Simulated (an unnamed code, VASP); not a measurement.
This is a calculation of HfRu3 for VASP 6.6.1.

INCAR

```
PREC = Accurate
ENCUT = 520
EDIFF = 1E-7
ISMEAR = -1
SIGMA = 0.05
LREAL = False
LASPH = True
NELM = 100
ALGO = Normal
ISIF = 2
LWAVE = False
LCHARG = False
GGA = PE
NBANDS = 34
```

KPOINTS

```
regular mesh
0
Gamma
  7 7 7
```

POSCAR

```
HfRu3
1.0
    3.8750202800      0.0000000000      0.0000000000
    0.0000000000      3.8750202800      0.0000000000
    0.0000000000      0.0000000000      3.8750202800
Hf Ru
1 3
Direct
    0.0000000000      0.0000000000      0.0000000000
    0.0000000000      0.5000000000      0.5000000000
    0.5000000000      0.0000000000      0.5000000000
    0.5000000000      0.5000000000      0.0000000000
```

Potentials or basis: VASP PAW PBE potentials, release 64 (Hf_pv, Ru_pv).

Launch:

```bash
$ cat potpaw_PBE.64/Hf_pv/POTCAR potpaw_PBE.64/Ru_pv/POTCAR > POTCAR
$ mpirun -np 1 vasp_std > vasp.out
```

Q: Translate it to the unnamed code. Potentials there: unnamed-code PAW.

A: As run (the cutoff follows the program's own potentials):

Contents of input.yaml:

```yaml
crystal:
  lattice:
    - [3.87502028, 0.0, 0.0]
    - [0.0, 3.87502028, 0.0]
    - [0.0, 0.0, 3.87502028]
  atoms:
    - { symbol: Hf, position: [0.0, 0.0, 0.0] }
    - { symbol: Ru, position: [0.0, 0.5, 0.5] }
    - { symbol: Ru, position: [0.5, 0.0, 0.5] }
    - { symbol: Ru, position: [0.5, 0.5, 0.0] }
hamiltonian:
  xc: pbe
  pseudopotentials: { kind: paw }
kpoints:
  mp_grid: { grid: [7, 7, 7] }
scf:
  occupations: { method: fermi_dirac, width: 0.05 }
output:
  forces: true
  stress: true
  eigenvalues: true
```

Potentials or basis: unnamed-code PAW.

Launch:

```console
$ dft run input.yaml --threads 2 --pin off --max-ram 5120MiB --backend cpu --events-out ev --progress --plain --runs-dir out
```

Both were run:

|  | VASP | unnamed code | unnamed code less VASP |
| --- | --- | --- | --- |
| gap on the k mesh at the Fermi level (eV) | none | none | - |
| pressure (GPa) | 14.2 | 15.2 | +0.96 |

A gap of «none» marks a metal or a gap that the smearing closes. With one functional, cell and mesh, what is left measures potentials, basis and numerics. The two sets of potentials don't hold the same shells in valence.

Spin-orbit coupling is left out, which matters for the levels of Hf.

Time and hardware:

- unnamed code: 3.2 s of wall time on 2 threads of an Intel Xeon at 2.5 GHz (Skylake/Cascade Lake), started by `dft run input.yaml --threads 2 --pin off --max-ram 5120MiB --backend cpu --events-out ev --progress --plain --runs-dir out`.

Each run was timed once on a shared host, so it is rough. A run may also have computed things that aren't shown. The unnamed code was a development build.
